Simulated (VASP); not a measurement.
# Y5Sn3 (P6_3/mcm) in VASP: single point with r2SCAN

Aim: the single point of Y5Sn3 with r2SCAN.

Program: VASP 6.6.1. These are calculated values, not measurements. Logs are shortened: lines on timing, memory, paths and dates and some standing lists are left out, and cuts for length are marked.

**1. The cell of the first run**

It takes space group P6_3/mcm (No. 193, hexagonal). The conventional cell has a = 8.958 Å, b = 8.958 Å, c = 6.594 Å, α = 90.00°, β = 90.00°, γ = 120.00°. Y (site symmetry m2m) has 5 Sn at 3.08 to 3.57 Å and 10 Y at 3.73 to 3.94 Å within 4.1 Å. Y (site symmetry 32) has 6 Sn at 3.21 Å and 8 Y at 3.30 to 3.85 Å within 4.2 Å. Within 4.1 Å of Sn (site symmetry m2m) lie 9 Y at 3.08 to 3.57 Å and 2 Sn at 3.80 Å.

**2. Single point, r2SCAN**

The input, POSCAR:

```
Y5Sn3
1.0
    8.9581516623      0.0000000000      0.0000000000
   -4.4790758312      7.7579869105      0.0000000000
    0.0000000000      0.0000000000      6.5939555358
Y Sn
10 6
Direct
    0.7599246838      0.7599246838      0.2500000000
    0.0000000000      0.2400753162      0.2500000000
    0.7599246838      0.0000000000      0.7500000000
    0.3333333333      0.6666666667      0.5000000000
    0.2400753162      0.0000000000      0.2500000000
    0.6666666667      0.3333333333      0.5000000000
    0.0000000000      0.7599246838      0.7500000000
    0.3333333333      0.6666666667      0.0000000000
    0.2400753162      0.2400753162      0.7500000000
    0.6666666667      0.3333333333      0.0000000000
    0.6059134333      0.6059134333      0.7500000000
    0.3940865667      0.0000000000      0.7500000000
    0.6059134333      0.0000000000      0.2500000000
    0.0000000000      0.3940865667      0.7500000000
    0.3940865667      0.3940865667      0.2500000000
    0.0000000000      0.6059134333      0.2500000000
```

The input, INCAR.step1:

```
SYSTEM = Y5Sn3
PREC = Accurate ; ENCUT = 520
ISMEAR = -1 ; SIGMA = 0.05
LREAL = Auto ; LASPH = .True.
NELM = 100 ; NBANDS = 111
GGA = PE ; ALGO = Normal
EDIFF = 1E-4 ; LWAVE = .True.
LCHARG = .False. ; KPAR = 4
```

The input, INCAR.step2:

```
SYSTEM = Y5Sn3
PREC = Accurate ; ENCUT = 520
EDIFF = 1E-6 ; ISMEAR = -1
SIGMA = 0.05 ; LREAL = Auto
LASPH = .True. ; NELM = 100
ALGO = Normal ; ISIF = 2
LWAVE = .False. ; LCHARG = .False.
METAGGA = R2SCAN ; LMIXTAU = .True.
NBANDS = 111 ; ISTART = 1
KPAR = 4
```

The input, KPOINTS:

```
regular mesh
0
Gamma
  5 5 6
  0 0 0
```

Potentials or basis: VASP PAW PBE potentials, release 64 (Y_sv, Sn_d).

Launch:

```sh
cat potpaw_PBE.64/Y_sv/POTCAR potpaw_PBE.64/Sn_d/POTCAR > POTCAR
cp INCAR.step1 INCAR
mpirun -np 4 vasp_std > vasp.out
cp INCAR.step2 INCAR
mpirun -np 4 vasp_std > vasp.out
```

OUTCAR:

```text
SYSTEM = Y5Sn3
   PREC = Accurate
   ENCUT = 520
   EDIFF = 1E-6
   ISMEAR = -1
   LREAL = Auto
   LASPH = .True.
   NELM = 100
   ISIF = 2
   METAGGA = R2SCAN
   ISTART = 1

 ion  position               nearest neighbor table
   1  0.760  0.760  0.250-  16 3.08  13 3.08  15 3.28  11 3.57  11 3.57   5 3.73   2 3.73   8 3.85
                             4 3.85  10 3.85   6 3.85   7 3.94   7 3.94   3 3.94   3 3.94
   2  0.000  0.240  0.250-  13 3.08  15 3.08  16 3.28  14 3.57  14 3.57   1 3.73   5 3.73  10 3.85
                             6 3.85   4 3.85   8 3.85   3 3.94   3 3.94   9 3.94   9 3.94
   3  0.760  0.000  0.750-  14 3.08  11 3.08  12 3.28  13 3.57  13 3.57   9 3.73   7 3.73  10 3.85
                             6 3.85   8 3.85   4 3.85   2 3.94   2 3.94   1 3.94   1 3.94
   4  0.333  0.667  0.500-  16 3.21  12 3.21  14 3.21  13 3.21  11 3.21  15 3.21   8 3.30   8 3.30
                             7 3.85   5 3.85   3 3.85   2 3.85   1 3.85   9 3.85
   5  0.240  0.000  0.250-  16 3.08  15 3.08  13 3.28  12 3.57  12 3.57   1 3.73   2 3.73   8 3.85
                             4 3.85  10 3.85   6 3.85   7 3.94   7 3.94   9 3.94   9 3.94
   6  0.667  0.333  0.500-  14 3.21  13 3.21  16 3.21  12 3.21  15 3.21  11 3.21  10 3.30  10 3.30
                             2 3.85   3 3.85   5 3.85   7 3.85   9 3.85   1 3.85
   7  0.000  0.760  0.750-  12 3.08  11 3.08  14 3.28  16 3.57  16 3.57   9 3.73   3 3.73   4 3.85
                             8 3.85  10 3.85   6 3.85   5 3.94   5 3.94   1 3.94   1 3.94
   8  0.333  0.667  0.000-  16 3.21  12 3.21  14 3.21  13 3.21  11 3.21  15 3.21   4 3.30   4 3.30
                             7 3.85   5 3.85   3 3.85   2 3.85   1 3.85   9 3.85
   9  0.240  0.240  0.750-  14 3.08  12 3.08  11 3.28  15 3.57  15 3.57   3 3.73   7 3.73  10 3.85
                             6 3.85   4 3.85   8 3.85   2 3.94   2 3.94   5 3.94   5 3.94
  10  0.667  0.333  0.000-  14 3.21  13 3.21  16 3.21  12 3.21  15 3.21  11 3.21   6 3.30   6 3.30
                             2 3.85   3 3.85   5 3.85   7 3.85   9 3.85   1 3.85
  11  0.606  0.606  0.750-   7 3.08   3 3.08   4 3.21   8 3.21   6 3.21  10 3.21   9 3.28   1 3.57
                             1 3.57
  12  0.394  0.000  0.750-   7 3.08   9 3.08   8 3.21   4 3.21   6 3.21  10 3.21   3 3.28   5 3.57
                             5 3.57
  13  0.606  0.000  0.250-   2 3.08   1 3.08   6 3.21  10 3.21   8 3.21   4 3.21   5 3.28   3 3.57
                             3 3.57
  14  0.000  0.394  0.750-   3 3.08   9 3.08   6 3.21  10 3.21   4 3.21   8 3.21   7 3.28   2 3.57
                             2 3.57
  15  0.394  0.394  0.250-   2 3.08   5 3.08   6 3.21  10 3.21   8 3.21   4 3.21   1 3.28   9 3.57
                             9 3.57
  16  0.000  0.606  0.250-   5 3.08   1 3.08   4 3.21   8 3.21   6 3.21  10 3.21   2 3.28   7 3.57
                             7 3.57

  LATTYP: Found a hexagonal cell.
 ALAT       =     8.9581516623
 C/A-ratio  =     0.7360843826

  Lattice vectors:

 A1 = (   8.9581516623,   0.0000000000,   0.0000000000)
 A2 = (  -4.4790758312,   7.7579869105,   0.0000000000)
 A3 = (   0.0000000000,   0.0000000000,   6.5939555358)

Analysis of symmetry for initial positions (statically):
=====================================================================
 Subroutine PRICEL returns:
 Original cell was already a primitive cell.

 Routine SETGRP: Setting up the symmetry group for a
 hexagonal supercell.

 Subroutine GETGRP returns: Found 24 space group operations
 (whereof 12 operations were pure point group operations)
 out of a pool of 24 trial point group operations.

The static configuration has the point symmetry D_3d.
 The point group associated with its full space group is D_6h.

Analysis of symmetry for dynamics (positions and initial velocities):
=====================================================================
 Subroutine PRICEL returns:
 Original cell was already a primitive cell.

 Routine SETGRP: Setting up the symmetry group for a
 hexagonal supercell.

 Subroutine GETGRP returns: Found 24 space group operations
 (whereof 12 operations were pure point group operations)
 out of a pool of 24 trial point group operations.

The dynamic configuration has the point symmetry D_3d.
 The point group associated with its full space group is D_6h.

 Subroutine INISYM returns: Found 24 space group operations
 (whereof 12 operations are pure point group operations),
 and found     1 'primitive' translations

----------------------------------------------------------------------------------------

                                     Primitive cell

  volume of cell :     458.2616

  direct lattice vectors                    reciprocal lattice vectors
     8.958151662  0.000000000  0.000000000     0.111630171  0.064449709  0.000000000
    -4.479075831  7.757986910  0.000000000     0.000000000  0.128899418  0.000000000
     0.000000000  0.000000000  6.593955536     0.000000000  0.000000000  0.151654041

  length of vectors
     8.958151662  8.958151662  6.593955536     0.128899418  0.128899418  0.151654041

  position of ions in fractional coordinates (direct lattice)
     0.759924684  0.759924684  0.250000000
     0.000000000  0.240075316  0.250000000
     0.759924684  0.000000000  0.750000000
     0.333333333  0.666666667  0.500000000
     0.240075316  0.000000000  0.250000000
     0.666666667  0.333333333  0.500000000
[... 8 lines left out ...]
     0.394086567  0.394086567  0.250000000
     0.000000000  0.605913433  0.250000000

  ion indices of the primitive-cell ions
   primitive index   ion index
                 1           1
                 2           2
                 3           3
                 4           4
                 5           5
                 6           6
[... 8 lines left out ...]
                15          15
                16          16

----------------------------------------------------------------------------------------

 KPOINTS: regular mesh

Automatic generation of k-mesh.
 Grid dimensions read from file:
 generate k-points for:    5    5    6

 Generating k-lattice:

  Cartesian coordinates                     Fractional coordinates (reciprocal lattice)
     0.022326034  0.012889942  0.000000000     0.200000000  0.000000000  0.000000000
     0.000000000  0.025779884  0.000000000     0.000000000  0.200000000  0.000000000
     0.000000000  0.000000000  0.025275673     0.000000000  0.000000000  0.166666667

  Length of vectors
     0.025779884  0.025779884  0.025275673

  Shift w.r.t. Gamma in fractional coordinates (k-lattice)
     0.000000000  0.000000000  0.000000000

 Subroutine IBZKPT returns following result:
 ===========================================

 Found     20 irreducible k-points:

 Following reciprocal coordinates:
            Coordinates               Weight
  0.000000  0.000000  0.000000      1.000000
  0.200000 -0.000000  0.000000      6.000000
  0.400000 -0.000000  0.000000      6.000000
  0.200000  0.200000  0.000000      6.000000
  0.400000  0.200000  0.000000      6.000000
  0.000000  0.000000  0.166667      2.000000
[... 12 lines left out ...]
  0.200000  0.200000  0.500000      6.000000
  0.400000  0.200000  0.500000      6.000000
   k-points           NKPTS =     20   k-points in BZ     NKDIM =     20   number of bands    NBANDS=    111
   number of dos      NEDOS =    301   number of ions     NIONS =     16
   total plane-waves  NPLWV = 245000
   dimension x,y,z NGX =    70 NGY =   70 NGZ =   50
   dimension x,y,z NGXF=   140 NGYF=  140 NGZF=  100
   ions per type =              10   6
   NGX,Y,Z   is equivalent  to a cutoff of  12.99, 12.99, 12.61 a.u.
   NGXF,Y,Z  is equivalent  to a cutoff of  25.98, 25.98, 25.21 a.u.
 SYSTEM =  Y5Sn3
   PREC   = accura    normal or accurate (medium, high low for compatibility)
   ISTART =      1    job   : 0-new  1-cont  2-samecut
   ICHARG =      0    charge: 1-file 2-atom 10-const
   ISPIN  =      1    spin polarized calculation?
   LNONCOLLINEAR =      F non collinear calculations
   LSORBIT =      F    spin-orbit coupling
   LASPH  =      T    aspherical Exc in radial PAW
   ENCUT  =  520.0 eV  38.22 Ry    6.18 a.u.  16.66 16.66 12.26*2*pi/ulx,y,z
   NELM   =    100;   NELMIN=  2; NELMDL=  0     # of ELM steps
   EDIFF  = 0.1E-05   stopping-criterion for ELM
   LREAL  =      T    real-space projection
   EDIFFG = 0.1E-04   stopping-criterion for IOM
   NSW    =      0    number of steps for IOM
   IBRION =     -1    ionic relax: 0-MD 1-quasi-New 2-CG
   NFREE  =      0    steps in history (QN), initial steepest desc. (CG)
   ISIF   =      2    stress and relaxation
   ISYM   =      2    0-nonsym 1-usesym 2-fastsym
   POTIM  = 0.5000    time-step for ionic-motion
   TEBEG  =    0.0;   TEEND  =   0.0 temperature during run
   PSTRESS=    0.0 pullay stress
   NELECT =     194.0000    total number of electrons
   NUPDOWN=      -1.0000    fix difference up-down
   EMIN   =  10.00;   EMAX   =-10.00  energy-range for DOS
   EFERMI =   0.00;   METHOD = LEGACY
   ISMEAR =    -1;   SIGMA  =   0.05  broadening in eV -4-tet -1-fermi 0-gaus
   EFERMI_NEDOS =   21; number of points for ismear=-14 and -15
   IALGO  =     38    algorithm
   IMIX   =      4    mixing-type and parameters
     AMIX     =   0.40;   BMIX     =  1.00
     AMIX_MAG =   1.60;   BMIX_MAG =  1.00
  volume/ion in A,a.u.               =      28.64       193.28
  Fermi-wavevector in a.u.,A,eV,Ry     =   1.229243  2.322932 20.558910  1.511037
  Thomas-Fermi vector in A             =   2.364137
   LORBIT       =      0    0 simple, 1 ext, 2 COOP (PROOUT), +10 PAW based schemes
   METAGGA = R2SCAN    functional components
   LHFCALC =     F    Hartree Fock is set to
   AEXX    =    0.0000 exact exchange contribution
   IVDW    =     0    specifies the selected vdW correction
   LEPSILON=     F    determine dielectric tensor
   LRPA    =     F    only Hartree local field effects (RPA)
 non-spin polarized calculation
  energy-cutoff  :      520.00
  volume of cell :      458.26
 maximum number of plane-waves:     12385
 NGX is ok and might be reduce to    70
   NGX = 33   NGY = 33   NGZ = 25

 number of electron     193.9999972 magnetization

 Free energy of the ion-electron system (eV)
  ---------------------------------------------------
  ext. energy  EPLUGINS =         0.00000000
  ---------------------------------------------------
  free energy    TOTEN  =      -365.54223592 eV

  energy without entropy =     -365.46915642  energy(sigma->0) =     -365.50569617

 E-fermi :   5.2039     XC(G=0): -10.7023

 val. band max:        5.2029740822   @ k =   0.2000  -0.0000   0.3333
 cond. band min:       5.2473175903   @ k =   0.2000   0.2000   0.1667
 fundamental gap:      0.0443435081
 Fermi energy:         5.2039289104

 k-point     1 :       0.0000    0.0000    0.0000
  band No.  band energies     occupation
      1     -39.3208      2.00000
      2     -39.3059      2.00000
      3     -39.3055      2.00000
      4     -39.3055      2.00000
      5     -39.2988      2.00000
      6     -39.2988      2.00000
[... 101 lines left out ...]
    108       6.7574      0.00000
    109       6.9877      0.00000

 k-point     2 :       0.2000   -0.0000    0.0000
  band No.  band energies     occupation
      1     -39.3204      2.00000
      2     -39.3059      2.00000
      3     -39.3058      2.00000
      4     -39.3055      2.00000
      5     -39.2990      2.00000
      6     -39.2988      2.00000
[... 2008 lines left out ...]
 k-point    20 :       0.4000    0.2000    0.5000
  band No.  band energies     occupation
      1     -39.3127      2.00000
      2     -39.3127      2.00000
      3     -39.3026      2.00000
      4     -39.3026      2.00000
      5     -39.3024      2.00000
      6     -39.3024      2.00000
[... 101 lines left out ...]
    108       6.5781      0.00000
    109       7.0887      0.00000
 [bands above 109 left out]

------------------------ aborting loop because EDIFF is reached ----------------------------------------

  FORCE on cell =-STRESS in cart. coord.  units (eV):
  Direction    XX          YY          ZZ          XY          YZ          ZX
  --------------------------------------------------------------------------------------
  -------------------------------------------------------------------------------------
  Total       -0.2478248     -0.2478248     -0.2070178      0.0000000      0.0000000      0.0000000
  in kB       -0.8664466     -0.8664466     -0.7237771      0.0000000      0.0000000      0.0000000
  external PRESSURE =      -0.8188901 kB  Pullay stress =       0.0000000 kB

 VOLUME and BASIS-vectors are now :
 -----------------------------------------------------------------------------
  energy-cutoff  :      520.00
  volume of cell :      458.26
      direct lattice vectors                 reciprocal lattice vectors
     8.958151662  0.000000000  0.000000000     0.111630171  0.064449709  0.000000000
    -4.479075831  7.757986910  0.000000000     0.000000000  0.128899418  0.000000000
     0.000000000  0.000000000  6.593955536     0.000000000  0.000000000  0.151654041

 POSITION                                       TOTAL-FORCE (eV/Angst)
 -----------------------------------------------------------------------------------
      3.40376      5.89549      1.64849         0.000156      0.000270     -0.000000
     -1.07532      1.86250      1.64849         0.000156     -0.000270     -0.000000
      6.80752      0.00000      4.94547         0.000312      0.000000      0.000000
     -0.00000      5.17199      3.29698         0.000000      0.000000      0.000000
      2.15063      0.00000      1.64849        -0.000312      0.000000     -0.000000
      4.47908      2.58600      3.29698         0.000000      0.000000      0.000000
[... 8 lines left out ...]
      1.76514      3.05732      1.64849        -0.008479     -0.014686      0.000000
     -2.71393      4.70067      1.64849        -0.008479      0.014686      0.000000
 -----------------------------------------------------------------------------------
    total drift:                                0.000000      0.000000      0.000000

  FREE ENERGIE OF THE ION-ELECTRON SYSTEM (eV)
  ---------------------------------------------------
  free  energy   TOTEN  =      -365.5422359209 eV

  energy  without entropy=     -365.4691564187  energy(sigma->0) =     -365.50569617
```

Run time: 37 min. Hardware: 4 MPI ranks of Intel Xeon Platinum 8488C (Sapphire Rapids), shared host; peak memory 0.99 GiB.

What came out:

```
Free energy            : -365.5422 eV
Pressure               : -0.1 GPa
Largest force          : 0.017 eV/Å
Band gap on the k mesh : zero (bands 97 and 98 overlap by 0.52 eV)
```

Forces in eV/Å, atoms in the order of the input:
```
Y    0.000  0.000  0.000
Y    0.000  0.000  0.000
Y    0.000  0.000  0.000
Y    0.000  0.000  0.000
Y    0.000  0.000  0.000
Y    0.000  0.000  0.000
Y    0.000  0.000  0.000
Y    0.000  0.000  0.000
Y    0.000  0.000  0.000
Y    0.000  0.000  0.000
Sn   0.008  0.015  0.000
Sn  -0.017  0.000  0.000
Sn   0.017  0.000  0.000
Sn   0.008 -0.015  0.000
Sn  -0.008 -0.015  0.000
Sn  -0.008  0.015  0.000
```

Caveat: the PAW data sets were made with another functional, which shifts forces and pressure a little; spin-orbit coupling is left out, which moves the levels of the heavy elements.
